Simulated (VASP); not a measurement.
CsGeCl3, 5 atoms in the cell. It takes space group R3m (No. 160, trigonal). Conventional cell: a = 7.694 Å, b = 7.694 Å, c = 9.535 Å, α = 90.00°, β = 90.00°, γ = 120.00°. Cs (site symmetry 3m) is surrounded by 12 Cl at 3.86 to 3.90 Å. Ge (site symmetry 3m) is surrounded by 3 Cl at 2.37 Å. Cl (site symmetry m) is surrounded by 1 Ge at 2.37 Å. The cell comes from a database or a generator and needn't be the stable form of this composition.

| Item | Value |
| --- | --- |
| Program | VASP 6.6.1 |
| Task | single point |
| Functional | r2SCAN |
| Potentials or basis | VASP PAW PBE potentials, release 64 (Cs_sv, Ge_d, Cl) |
| Cutoff | 520 eV |
| k mesh | 4 × 4 × 4 |
| Occupations | fermi-dirac, width 0.03 eV |
| Spin | no spin polarisation |
| Dipole correction | no |
| Further INCAR settings | ALGO = Normal; EDIFF = 1e-07; NBANDS = 30 |

Potentials or basis: VASP PAW PBE potentials, release 64 (Cs_sv, Ge_d, Cl).

Command:

```console
$ cat potpaw_PBE.64/Cs_sv/POTCAR potpaw_PBE.64/Ge_d/POTCAR potpaw_PBE.64/Cl/POTCAR > POTCAR
$ cp INCAR.step1 INCAR
$ mpirun -np 1 vasp_std > vasp.out
$ cp INCAR.step2 INCAR
$ mpirun -np 1 vasp_std > vasp.out
```

Hardware: 1 thread of Intel(R) Xeon(R) Platinum 8559C (Emerald Rapids) (shared host).

Estimate the wall time of this run.

Wall time 2.9 min on 1 thread of Intel(R) Xeon(R) Platinum 8559C (Emerald Rapids), with other jobs on the host, peak memory 0.31 GiB. Counts: scf iterations 11, k points 13.
